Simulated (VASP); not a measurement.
Input of a VASP 6.6.1 run:

File INCAR:

```
SYSTEM = YSe
PREC = Accurate ; ENCUT = 520
EDIFF = 1E-6 ; ISMEAR = -1
SIGMA = 0.05 ; LREAL = .FALSE.
LASPH = .TRUE. ; NELM = 80
ALGO = Normal ; ISIF = 2
LWAVE = .FALSE. ; LCHARG = .FALSE.
GGA = PE ; NBANDS = 16
```

Contents of KPOINTS:

```
regular mesh
0
G
  8 8 8
  0 0 0
```

Contents of POSCAR:

```
YSe
1.0
    0.0000000000      2.8323618395      2.8323618395
    2.8323618395      0.0000000000      2.8323618395
    2.8323618395      2.8323618395      0.0000000000
Y Se
1 1
Direct
    0.5000000000      0.5000000000      0.5000000000
    0.0000000000      0.0000000000      0.0000000000
```

Potentials or basis: VASP PAW PBE potentials, release 64 (Y_sv, Se).

The run is started by

```bash
$ cat potpaw_PBE.64/Y_sv/POTCAR potpaw_PBE.64/Se/POTCAR > POTCAR
$ mpirun -np 1 vasp_std > vasp.out
```

Problem. What does it give for the pressure?

Solution. 5.0 GPa.

Problem. Predict the band gap on the k mesh.

Solution. None (metal or under the smearing width).

Timing: the PBE single point behind this (2 atoms in its input) took 23 s of wall time on one MPI rank of Intel Xeon Platinum 8259CL (Skylake/Cascade Lake). The host was shared with other jobs, which can slow a run.
